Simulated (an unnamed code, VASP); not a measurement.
# ZnSe (Stilleite): VASP beside the unnamed code

One calculation is typed for both programs; each brings its own data sets. How far apart do they land? The structure shown is the end of the unnamed-code relaxation below.

Calculated with the unnamed code; plane waves, with VASP 6.6.1 beside it; LDA.

## Step 1: Set-up

The structure is tetragonal, space group I-4m2 (No. 119). Conventional cell: a = 3.819 Å, b = 3.819 Å, c = 5.765 Å, α = 90.00°, β = 90.00°, γ = 90.00°. Nearest to Zn lie 4 Se at 2.39 Å. Se has 4 Zn at 2.39 Å nearest. Farther neighbours and most contacts between anions are not listed.

Coordinates:

```cif
data_structure
_symmetry_space_group_name_H-M 'I-4m2'
_symmetry_Int_Tables_number 119
_cell_length_a 3.8186
_cell_length_b 3.8186
_cell_length_c 5.7646
_cell_angle_alpha 90.000
_cell_angle_beta 90.000
_cell_angle_gamma 90.000
_cell_volume 84.06
loop_
_atom_site_label
_atom_site_type_symbol
_atom_site_symmetry_multiplicity
_atom_site_Wyckoff_symbol
_atom_site_fract_x
_atom_site_fract_y
_atom_site_fract_z
_atom_site_occupancy
Zn1 Zn 2 a 0.00000 0.00000 0.00000 1
Se1 Se 2 c 0.00000 0.50000 0.25000 1
```

## Step 2: unnamed code: relaxation, LDA

The unnamed code runs on its PAW soft_1 files.

This run makes the geometry at which the two programs are then compared.

input.yaml

```yaml
crystal:
  lattice:
    - [0.0, 2.7001651627, 2.8497670133]
    - [2.7001651627, 0.0, 2.8497670133]
    - [2.7001651627, 2.7001651627, 0.0]
  atoms:
    - { symbol: Zn, position: [0.0, 0.0, 0.0] }
    - { symbol: Se, position: [0.75, 0.75, 0.75] }
  conventional_axes: [[-1, 1, 1], [1, -1, 1], [1, 1, -1]]
kpoints:
  mp_grid: { grid: [12, 12, 12] }
hamiltonian:
  xc: lda
  pseudopotentials: { kind: paw, paw: { folder: soft_1 }, xc_functional: pbe }
scf:
  occupations: { method: gaussian, width: 0.02 }
output:
  forces: true
  stress: true
  eigenvalues: true
relax:
  adjacent_minimum: "off"
  f_tol: 0.001
  max_steps: 60
  cell: { stress_tol: 0.01, fix: [a, b, gamma] }
```

Command:

```
$ dft run input.yaml --threads 4 --pin off --max-ram 10240MiB --backend cpu --events-out ev --progress --plain --runs-dir out
```

Numbers of over 12 decimals in the logs are rounded to 6 here.

The program printed:

```text
Engine: dft, aarch64-unknown-linux-gnu
Pseudopotentials: kind: paw
Pseudopotential: Zn, paw, valence charge 12, recommended cutoff 420 eV (normal), soft_1/Zn.paw
Pseudopotential: Se, paw, valence charge 16, recommended cutoff 420 eV (normal), soft_1/Se.paw
Functional definition: SPW92
  exchange = slater_x
  correlation = pw_c
Crystal: 2 atoms, lattice volume = 41.555 Å³
Basis set: ecut = 420 eV, 805 PW (Γ)
Bands: 18, of which v1, the nominal top of the filled ones, is band 14 counted from 1 (13 counted from 0)
Symmetry: 8 space group operations
Space group: I-4m2 (ITA 119), of the structure as read, at distance tolerance 3.5e-5 Å
k-points: 163 of 1728 (time reversal used)
Non-local potential: Zn, projectors of the file, l = 0: 2, l = 1: 2, l = 2: 3, l = 3: 1
Non-local potential: Se, projectors of the file, l = 0: 2, l = 1: 2, l = 2: 3, l = 3: 1
PAW form: soft (Blöchl's): semilocal exchange-correlation on the pseudo side does not see the compensation charge
PAW frozen core: Zn, regenerated for the run's functional, and the local potential with it (the file was generated under x = pbe(κ = 0.804, μ = 0.219515), c = pbe(β = 0.066725))
PAW frozen core: Se, regenerated for the run's functional, and the local potential with it (the file was generated under x = pbe(κ = 0.804, μ = 0.219515), c = pbe(β = 0.066725))
PAW one-centre angular grid: Zn, 590 points (default); XC on 64 Gauss nodes
PAW one-centre angular grid: Se, 590 points (default); XC on 64 Gauss nodes
Initial density: superposition of atomic densities (chi_scale 0.1, normalization cell, long waves kept (reshape's long-wave potential 0.00 eV rms))
Initial wavefunctions: pseudopotential atomic-orbital guess
Functional: x = slater, c = lda
SCF iter   1: F=—  HF=-8631.171467 eV  |F-HF|=—  |Δ(HF+E_count)|=         —  Δρ=6.00e-2  dr2=9.51e-1  ethr=3.10e-3  ⟨swp⟩=6.0  Hψ=15984  notcnv=0
preconditioner: auto → none  [insulator: Δε(μ)=1.329 eV  Ē_g=13.203 eV  σ=0.020 eV  W_gap=1.00  n_scr=14 (ndim 8)  ℏωp=24.4 eV  f_vac=0.025  D(μ)=0.00/eV (n_scr^D=0)  ε∞_Penn≈4.4]
SCF iter   2: F=—  HF=-8630.927539 eV  |F-HF|=—  |Δ(HF+E_count)|=   2.44e-1  Δρ=2.73e-2  dr2=1.86e-1  ethr=3.10e-3  ⟨swp⟩=3.0  Hψ=6794  notcnv=0
SCF iter   3: F=—  HF=-8630.845404 eV  |F-HF|=—  |Δ(HF+E_count)|=   8.21e-2  Δρ=1.20e-2  dr2=3.15e-2  ethr=6.64e-4  ⟨swp⟩=2.1  Hψ=6158  notcnv=0
SCF iter   4: F=—  HF=-8630.837073 eV  |F-HF|=—  |Δ(HF+E_count)|=   8.33e-3  Δρ=2.75e-3  dr2=1.69e-3  ethr=1.12e-4  ⟨swp⟩=2.7  Hψ=5824  notcnv=0
SCF iter   5: F=—  HF=-8630.837387 eV  |F-HF|=—  |Δ(HF+E_count)|=   3.14e-4  Δρ=9.84e-4  dr2=2.84e-4  ethr=6.05e-6  ⟨swp⟩=2.0  Hψ=5645  notcnv=0
SCF iter   6: F=—  HF=-8630.837426 eV  |F-HF|=—  |Δ(HF+E_count)|=   3.87e-5  Δρ=5.49e-5  dr2=8.99e-7  ethr=1.01e-6  ⟨swp⟩=2.0  Hψ=5363  notcnv=0
SCF iter   7: F=—  HF=-8630.837425 eV  |F-HF|=—  |Δ(HF+E_count)|=   1.16e-6  Δρ=1.74e-5  dr2=1.51e-7  ethr=3.57e-10  ⟨swp⟩=7.5  Hψ=17533  notcnv=0
SCF iter   8: F=-8630.837425 eV  HF=-8630.837425 eV  |F-HF|=9.76e-9  |Δ(HF+E_count)|=   6.25e-8  Δρ=8.15e-6  dr2=1.39e-8  ethr=3.57e-10  ⟨swp⟩=5.1  Hψ=11772  notcnv=0
SCF 1 converged in 8 iterations: F = -8630.837425 eV  dr2 = 1.39e-8
  greatest PAW one-centre occupation: 1.000 electrons in one spin orbital (limit 2), on the Se atom at site 1 (counted from 0), in its partial waves of l = 2
relax step   1: F+E_penalty+E_count = -8630.83742469 eV  Δ(F+E_penalty+E_count) = +0.000e0 eV  max|allowed force component| = 6.072e-17 eV/Å  Δτ_max = 0.0000 Å  P = +2.846 GPa  Ω = 41.555 Å³  fix = [a, b, gamma]  reactions: a +3.596, b +3.596 GPa  (8 SCF iters, dr2 threshold 1.00e-7 eV, accepted)
[...]
relax step   2: F+E_penalty+E_count = -8630.83912011 eV  Δ(F+E_penalty+E_count) = -1.695e-3 eV  max|allowed force component| = 6.418e-17 eV/Å  Δτ_max = 0.0000 Å  P = +2.187 GPa  Ω = 41.875 Å³  energy of the carried Pulay correction = -8.273e-5 eV  fix = [a, b, gamma]  reactions: a +3.063, b +3.063 GPa  (4 SCF iters, dr2 threshold 2.00e-7 eV, accepted)
[...]
relax step   3: F+E_penalty+E_count = -8630.83929189 eV  Δ(F+E_penalty+E_count) = -1.718e-4 eV  max|allowed force component| = 8.760e-17 eV/Å  Δτ_max = 0.0000 Å  P = +1.880 GPa  Ω = 42.029 Å³  energy of the carried Pulay correction = -1.221e-4 eV  fix = [a, b, gamma]  reactions: a +2.817, b +2.817 GPa  (4 SCF iters, dr2 threshold 2.00e-7 eV, accepted)
[...]
relax step   4: F+E_penalty+E_count = -8630.83941531 eV  Δ(F+E_penalty+E_count) = -1.234e-4 eV  max|allowed force component| = 8.760e-17 eV/Å  Δτ_max = 0.0000 Å  P = +1.879 GPa  Ω = 42.029 Å³  fix = [a, b, gamma]  reactions: a +2.817, b +2.817 GPa  stress off target by 4.94e-3 GPa on what of the cell is left free  SCF on the basis re-selected at this cell (its energy is not comparable with the rows above)  (6 SCF iters)
basis re-selected at this cell: Δ(F+E_penalty+E_count) = -1.234e-4 eV, ΔP = -0.000 GPa vs the last step (what re-selecting the basis moved, of the pressure what is left beyond the Pulay correction that the steps carried, after the strain that the cell walked since its last selection, with what the two solves' SCF thresholds leave and, on support functions, any second-order correction that the steps lacked; it is no m [...]
SCF converged after 6 iterations
Free energy (F): -8630.839415 eV
Harris-Foulkes:  -8630.839415 eV  (|F-HF|=5.46e-12)
Internal energy: -8630.839415 eV  (E = F + TS)
E sigma→0 (E₀):  -8630.839415 eV
Fermi energy:    8.048669 eV
--- Per-component energies (eV) ---
  E_band       = -376.232121
  E_kinetic    = 261.475294
  E_local      = -4725.424917  (includes V_loc(G=0)·N_el)
  E_nonlocal   = 471.606036
  E_hartree    = 2188.154093
  E_xc         = -163.520958
  E_vxc        = -143.505121  (∫ρ·V_xc dr)
  E_paw        = -3871.018171  (= ΣΔE_a)
  E_vpaw       = -616.690937  (= ΣTr[D̂ρ^β])
  E_aug_tail   = -0.000695  (compensation charges beyond the density's cutoff)
  E_ewald      = -2795.884602
  E_core_change = 3.774503  (= ΣΔE_core)
  E_smearing   = -0.000000  (= −TS)
  E_closure    = -0.000000  (closes the sum)
  Σ components = -8630.839415   (vs F -8630.839415, Δ=0.00e0)
--- Forces (eV/Å), atoms counted from 1 ---
  atom   1  Zn     0.00000000    -0.00000000    -0.00000000
  atom   2  Se    -0.00000000     0.00000000     0.00000000
  max |Σ_I F_I| component: 1.60e-16 eV/Å
--- Stress (GPa, compression-positive) ---
        2.816595       0.000000      -0.000000
        0.000000       2.816595      -0.000000
       -0.000000      -0.000000       0.004935
  P = ⅓ Tr σ = 1.8794 GPa (18.794 kbar)
--- Band table (eV; the first three rows and the last of 163) ---
  k-point 0: bands = [... 10 lower, 0.8027, 7.1310, 7.4270, 7.4270, 8.6701, 13.0423, 13.0423, 13.0615]
  k-point 1: bands = [... 10 lower, 0.8009, 6.4984, 7.1556, 7.3543, 9.3132, 12.9334, 13.1841, 13.2287]
  k-point 2: bands = [... 10 lower, 0.7969, 5.2524, 6.9065, 7.1703, 9.9484, 13.0339, 13.5270, 13.5774]
  k-point 162: bands = [... 10 lower, 0.9388, 1.8949, 5.1000, 5.1000, 10.2130, 11.0722, 17.9640, 19.0027]
--- Relaxed structure (3 steps of the walk, 3 accepted, 1 SCFs on fresh bases) ---
  F+E_penalty+E_count = -8630.83941531 eV   max|allowed force component| = 8.760e-17 eV/Å   (the final SCF, on the basis selected at the relaxed cell)
  cell:  # Å, volume = 42.0290 Å³
    - [0, 2.7001651627, 2.882297]
    - [2.7001651627, 0, 2.882297]
    - [2.7001651627, 2.7001651627, 0]
  atoms:
    - { symbol: Zn, position: [0, 0, 0] }
    - { symbol: Se, position: [0.750000, 0.750000, 0.750000] }
```

Run time: 11 s. Hardware: 4 threads of Arm Neoverse V2, shared host; peak memory 0.46 GiB.

The column dr2 measures how far the density is from self-consistency, as an energy; F and HF (Harris–Foulkes) agree once it is small.

## Step 3: VASP: single point, LDA, pair 1

The same cell, functional (in two slightly different forms), mesh and smearing now go to VASP, with its own data sets.

Lines of VASP's logs that name or quote its potential files are left out.

INCAR

```
SYSTEM = ZnSe
PREC = Accurate
ENCUT = 500
EDIFF = 1E-06
NELM = 120
ISMEAR = 0
SIGMA = 0.02
LREAL = .FALSE.
ALGO = Normal
GGA = CA
NBANDS = 15
LORBIT = 11
LWAVE = .FALSE.
LCHARG = .FALSE.
ISIF = 2
LASPH = .TRUE.
GGA_COMPAT = .FALSE.
EFERMI = MIDGAP
KPAR = 2
```

POSCAR

```
ZnSe
1.0
    0.0000000000      2.7001651627      2.8822973205
    2.7001651627      0.0000000000      2.8822973205
    2.7001651627      2.7001651627      0.0000000000
Zn Se
1 1
Direct
    0.0000000000      0.0000000000      0.0000000000
    0.7500000000      0.7500000000      0.7500000000
```

KPOINTS

```
Automatic mesh
0
Gamma
12 12 12
0 0 0
```

PAW data sets: Zn and Se (LDA family, release 64).

Command:

```
$ mpirun -np 2 vasp_std
```

The program printed:

```text
[banner, memory and clock lines left out]
running    2 mpi-ranks, on    1 nodes
 distrk:  each k-point on    1 cores,    2 groups
 distr:  one band on    1 cores,    1 groups

 POSCAR found type information on POSCAR ZnSe
 POSCAR found :  2 types and       2 ions
 LDA part: xc-table for (Slater(with rela. corr.)+CA(PZ))
 , standard interpolation
 POSCAR, INCAR and KPOINTS ok, starting setup
 FFT: planning ... GRIDC
 FFT: planning ... GRID_SOFT
 FFT: planning ... GRID
 WAVECAR not read
 entering main loop
       N       E                     dE             d eps       ncg     rms          rms(c)
DAV:   1     0.854515953861E+02    0.85452E+02   -0.87900E+03  4890   0.137E+03
DAV:   2    -0.221381727058E+01   -0.87665E+02   -0.82655E+02  5380   0.260E+02
DAV:   3    -0.762080235346E+01   -0.54070E+01   -0.53848E+01  5954   0.645E+01
DAV:   4    -0.766613605452E+01   -0.45334E-01   -0.45327E-01  5779   0.621E+00
DAV:   5    -0.766636019934E+01   -0.22414E-03   -0.22414E-03  6241   0.408E-01    0.556E+00
DAV:   6    -0.738058423931E+01    0.28578E+00   -0.60318E-01  6948   0.279E+01    0.417E+00
DAV:   7    -0.735305943454E+01    0.27525E-01   -0.17460E-01  5849   0.426E+00    0.172E+00
DAV:   8    -0.734850861153E+01    0.45508E-02   -0.38043E-03  7380   0.906E-01    0.443E-01
DAV:   9    -0.734792262556E+01    0.58599E-03   -0.10096E-03  5758   0.278E-01    0.592E-02
DAV:  10    -0.734794038386E+01   -0.17758E-04   -0.13868E-04  6567   0.137E-01    0.199E-02
DAV:  11    -0.734793168564E+01    0.86982E-05   -0.18211E-05  7419   0.722E-02    0.523E-03
DAV:  12    -0.734793167186E+01    0.13773E-07   -0.30811E-06  5590   0.140E-02
   1 F= -.73479317E+01 E0= -.73479317E+01  d E =0.000000E+00
```

From OUTCAR (step 3):

```text
ion  position               nearest neighbor table
   1  0.000  0.000  0.000-   2 2.39   2 2.39   2 2.39   2 2.39
   2  0.750  0.750  0.750-   1 2.39   1 2.39   1 2.39   1 2.39

  LATTYP: Found a body centered tetragonal cell.
 ALAT       =     3.8186101937
 C/A-ratio  =     1.5096054189

 Subroutine GETGRP returns: Found  8 space group operations
 (whereof  8 operations were pure point group operations)

The static configuration has the point symmetry D_2d.

 Found    163 irreducible k-points:

   k-points           NKPTS =    163   k-points in BZ     NKDIM =    163   number of bands    NBANDS=     15

   dimension x,y,z NGX =    30 NGY =   30 NGZ =   28
   dimension x,y,z NGXF=    60 NGYF=   60 NGZF=   56

   ENCUT  =  500.0 eV  36.75 Ry    6.06 a.u.   7.20  7.20  6.96*2*pi/ulx,y,z

   NELECT =      18.0000    total number of electrons

 k-points in reciprocal lattice and weights: Automatic mesh
   0.00000000  0.00000000  0.00000000       0.001
   0.08333333  0.00000000  0.00000000       0.005
   0.16666667  0.00000000  0.00000000       0.005
   0.25000000  0.00000000  0.00000000       0.005
   0.33333333  0.00000000  0.00000000       0.005
   0.41666667  0.00000000  0.00000000       0.005
   0.50000000  0.00000000  0.00000000       0.002
   0.08333333  0.08333333  0.00000000       0.001
   0.16666667  0.08333333  0.00000000       0.005
[...]
-0.33333333  0.16666667  0.50000000       0.002
  -0.25000000  0.25000000  0.50000000       0.001

 average (electrostatic) potential at core
       1 -37.6902       2 -61.6104

 E-fermi :   2.9765

 k-point     1 :       0.0000    0.0000    0.0000
  band No.  band energies     occupation
    ...
      5      -4.3358      2.00000
      6      -4.3149      2.00000
      7       2.0364      2.00000
      8       2.3320      2.00000
      9       2.3320      2.00000
     10       3.6209      0.00000
     11       7.9337      0.00000
     12       7.9337      0.00000
     13       7.9527      0.00000
     14      12.1856      0.00000
    ...

 k-point     2 :       0.0833    0.0000    0.0000
  band No.  band energies     occupation
    ...
      5      -4.3358      2.00000
      6      -4.3167      2.00000
      7       1.4089      2.00000
      8       2.0609      2.00000
      9       2.2593      2.00000
     10       4.2568      0.00000
     11       7.8291      0.00000
     12       8.0757      0.00000
     13       8.1215      0.00000
     14      12.5234      0.00000
    ...

 k-point     3 :       0.1667    0.0000    0.0000
  band No.  band energies     occupation
    ...
      5      -4.3341      2.00000
      6      -4.3206      2.00000
      7       0.1613      2.00000
      8       1.8108      2.00000
      9       2.0753      2.00000
     10       4.8865      0.00000
     11       7.9393      0.00000
     12       8.4193      0.00000
     13       8.4740      0.00000
     14      12.2318      0.00000
    ...

  Total        0.8444889      0.8444889      0.1136576      0.0000000      0.0000000      0.0000000
  in kB       32.1925284     32.1925284      4.3327103      0.0000000      0.0000000      0.0000000
  external PRESSURE =      22.9059224 kB  Pullay stress =       0.0000000 kB

  energy-cutoff  :      500.00
  volume of cell :       42.03
      direct lattice vectors                 reciprocal lattice vectors
     0.000000000  2.700165163  2.882297321    -0.185173858  0.185173858  0.173472735
     2.700165163  0.000000000  2.882297321     0.185173858 -0.185173858  0.173472735
     2.700165163  2.700165163  0.000000000     0.185173858  0.185173858 -0.173472735

 POSITION                                       TOTAL-FORCE (eV/Angst)
 -----------------------------------------------------------------------------------
      0.00000      0.00000      0.00000         0.000000      0.000000     -0.000000
      4.05025      4.05025      4.32345        -0.000000     -0.000000      0.000000
 -----------------------------------------------------------------------------------
    total drift:                                0.000004      0.000004     -0.000007

  FREE ENERGIE OF THE ION-ELECTRON SYSTEM (eV)
  ---------------------------------------------------
  free  energy   TOTEN  =        -7.3479316719 eV

  energy  without entropy=       -7.3479316719  energy(sigma->0) =       -7.34793167

 total charge
# of ion       s       p       d       tot
------------------------------------------
    1        0.565   0.518   9.792  10.874
    2        1.439   2.457   0.038   3.934
--------------------------------------------------
tot          2.004   2.975   9.830  14.809

[... 3 further parts left out ...]
```

The run ends at a pressure of 2.29 GPa.

## Step 4: Comparison

Known differences besides the potentials themselves: the two LDA forms differ slightly; the data sets hold 28 valence electrons in the unnamed code (on its PAW soft_1 files) and 18 in VASP; the cutoff is 420 eV in the unnamed code and 500 eV in VASP; VASP's log shows a relativistic correction to its local exchange, the unnamed code's none; the unnamed code's pressure holds a Pulay correction, VASP's none. Total energies have different zeros and are not compared.

Compared:

| quantity | unnamed code | VASP | difference |
| --- | --- | --- | --- |
| pressure (GPa) | 1.88 | 2.29 | -0.41 |
| gap on the k mesh (eV) | 1.243 | 1.289 | -0.046 |

A gap on the mesh is an upper bound, since the band edges may lie between its points.

## Step 5: unnamed code: relaxation, LDA

This run makes the geometry at which the two programs are then compared. The cell compared in this pair holds 41.63 Å³, against 42.03 Å³ for the pair before.

The structure compared here is the end of the unnamed-code relaxation.

input.yaml, as its differences from that of step 2:

```diff
@@ -2,5 +2,5 @@
   lattice:
-    - [0.0, 2.7001651627, 2.8497670133]
-    - [2.7001651627, 0.0, 2.8497670133]
-    - [2.7001651627, 2.7001651627, 0.0]
+    - [0.0, 2.6723284084, 2.8822973205]
+    - [2.6723284084, 0.0, 2.8822973205]
+    - [2.6723284084, 2.6723284084, 0.0]
   atoms:
```

Command:

```
$ dft run input.yaml --threads 4 --pin off --max-ram 10240MiB --backend cpu --events-out ev --progress --plain --runs-dir out
```

The program printed:

```text
[...]
Crystal: 2 atoms, lattice volume = 41.167 Å³
Basis set: ecut = 420 eV, 813 PW (Γ)
Bands: 18, of which v1, the nominal top of the filled ones, is band 14 counted from 1 (13 counted from 0)
Symmetry: 8 space group operations
[...]
k-points: 163 of 1728 (time reversal used)
[...]
k-point 162: bands = [... 10 lower, 1.0285, 1.9114, 5.3015, 5.3015, 10.4273, 11.3543, 18.0158, 19.2171]
--- Relaxed structure (3 steps of the walk, 3 accepted, 1 SCFs on fresh bases) ---
[...]
cell:  # Å, volume = 41.6261 Å³
    - [0, 2.6723284084, 2.914443]
    - [2.6723284084, 0, 2.914443]
    - [2.6723284084, 2.6723284084, 0]
  atoms:
    - { symbol: Zn, position: [0, 0, 0] }
    - { symbol: Se, position: [0.750000, 0.750000, 0.75] }
[key lines of the parts left out:]
SCF converged after 6 iterations
Free energy (F): -8630.821344 eV
Fermi energy:    8.219444 eV
P = ⅓ Tr σ = 2.5888 GPa (25.888 kbar)
```

The job ended after 11 s (4 threads of Arm Neoverse V2, shared host; peak memory 0.45 GiB).

## Step 6: VASP: single point, LDA, pair 2

The same cell, functional (in two slightly different forms), mesh and smearing now go to VASP, with its own data sets.

INCAR is that of step 3.

POSCAR

```
ZnSe
1.0
    0.0000000000      2.6723284084      2.9144434983
    2.6723284084      0.0000000000      2.9144434983
    2.6723284084      2.6723284084      0.0000000000
Zn Se
1 1
Direct
    0.0000000000      0.0000000000      0.0000000000
    0.7500000000      0.7500000000      0.7500000000
```

KPOINTS is that of step 3.

Command:

```
$ mpirun -np 2 vasp_std
```

The program printed:

```text
[... set-up lines as in an earlier step ...]
 entering main loop
       N       E                     dE             d eps       ncg     rms          rms(c)
DAV:   1     0.859129143400E+02    0.85913E+02   -0.87475E+03  4897   0.137E+03
DAV:   2    -0.224529106664E+01   -0.88158E+02   -0.83233E+02  5373   0.261E+02
DAV:   3    -0.760617723096E+01   -0.53609E+01   -0.53388E+01  5996   0.643E+01
DAV:   4    -0.765087795029E+01   -0.44701E-01   -0.44696E-01  5688   0.618E+00
[...]
DAV:  10    -0.732890798851E+01   -0.17488E-04   -0.14479E-04  6822   0.145E-01    0.202E-02
DAV:  11    -0.732889910800E+01    0.88805E-05   -0.18493E-05  7398   0.746E-02    0.547E-03
DAV:  12    -0.732889907447E+01    0.33538E-07   -0.32373E-06  5646   0.147E-02
   1 F= -.73288991E+01 E0= -.73288991E+01  d E =0.000000E+00
```

OUTCAR, selected parts (step 6):

```text
  Total        1.1151958      1.1151958      0.1186849      0.0000000      0.0000000      0.0000000
  in kB       42.9236270     42.9236270      4.5681549      0.0000000      0.0000000      0.0000000
  external PRESSURE =      30.1384696 kB  Pullay stress =       0.0000000 kB

 POSITION                                       TOTAL-FORCE (eV/Angst)
 -----------------------------------------------------------------------------------
      0.00000      0.00000      0.00000        -0.000000     -0.000000     -0.000000
      4.00849      4.00849      4.37167         0.000000      0.000000      0.000000
 -----------------------------------------------------------------------------------
    total drift:                                0.000001      0.000001     -0.000010

  FREE ENERGIE OF THE ION-ELECTRON SYSTEM (eV)
  ---------------------------------------------------
  free  energy   TOTEN  =        -7.3288990745 eV

  energy  without entropy=       -7.3288990745  energy(sigma->0) =       -7.32889907

[... 1 part as in an earlier step ...]

[... 2 further parts left out ...]
[key lines of the parts left out:]
E-fermi :   3.0987
```

The run ends at a pressure of 3.01 GPa.

[end of part 1 of 2]

[Lines on the potential files, build, host, timing and source positions are cut from VASP's logs without a mark.]

[Logs are printed without paths, hosts, clocks, repeated set-up lines and the standing remarks that a program may print on its own settings, such as how far it seeks lower states.]

[Hosts, paths, dates, database ids (printed as entryN), source tags and the programs' standing remarks are cut or masked in the printed files.]

[VASP runs that did not converge can be left out without a line of their own.]
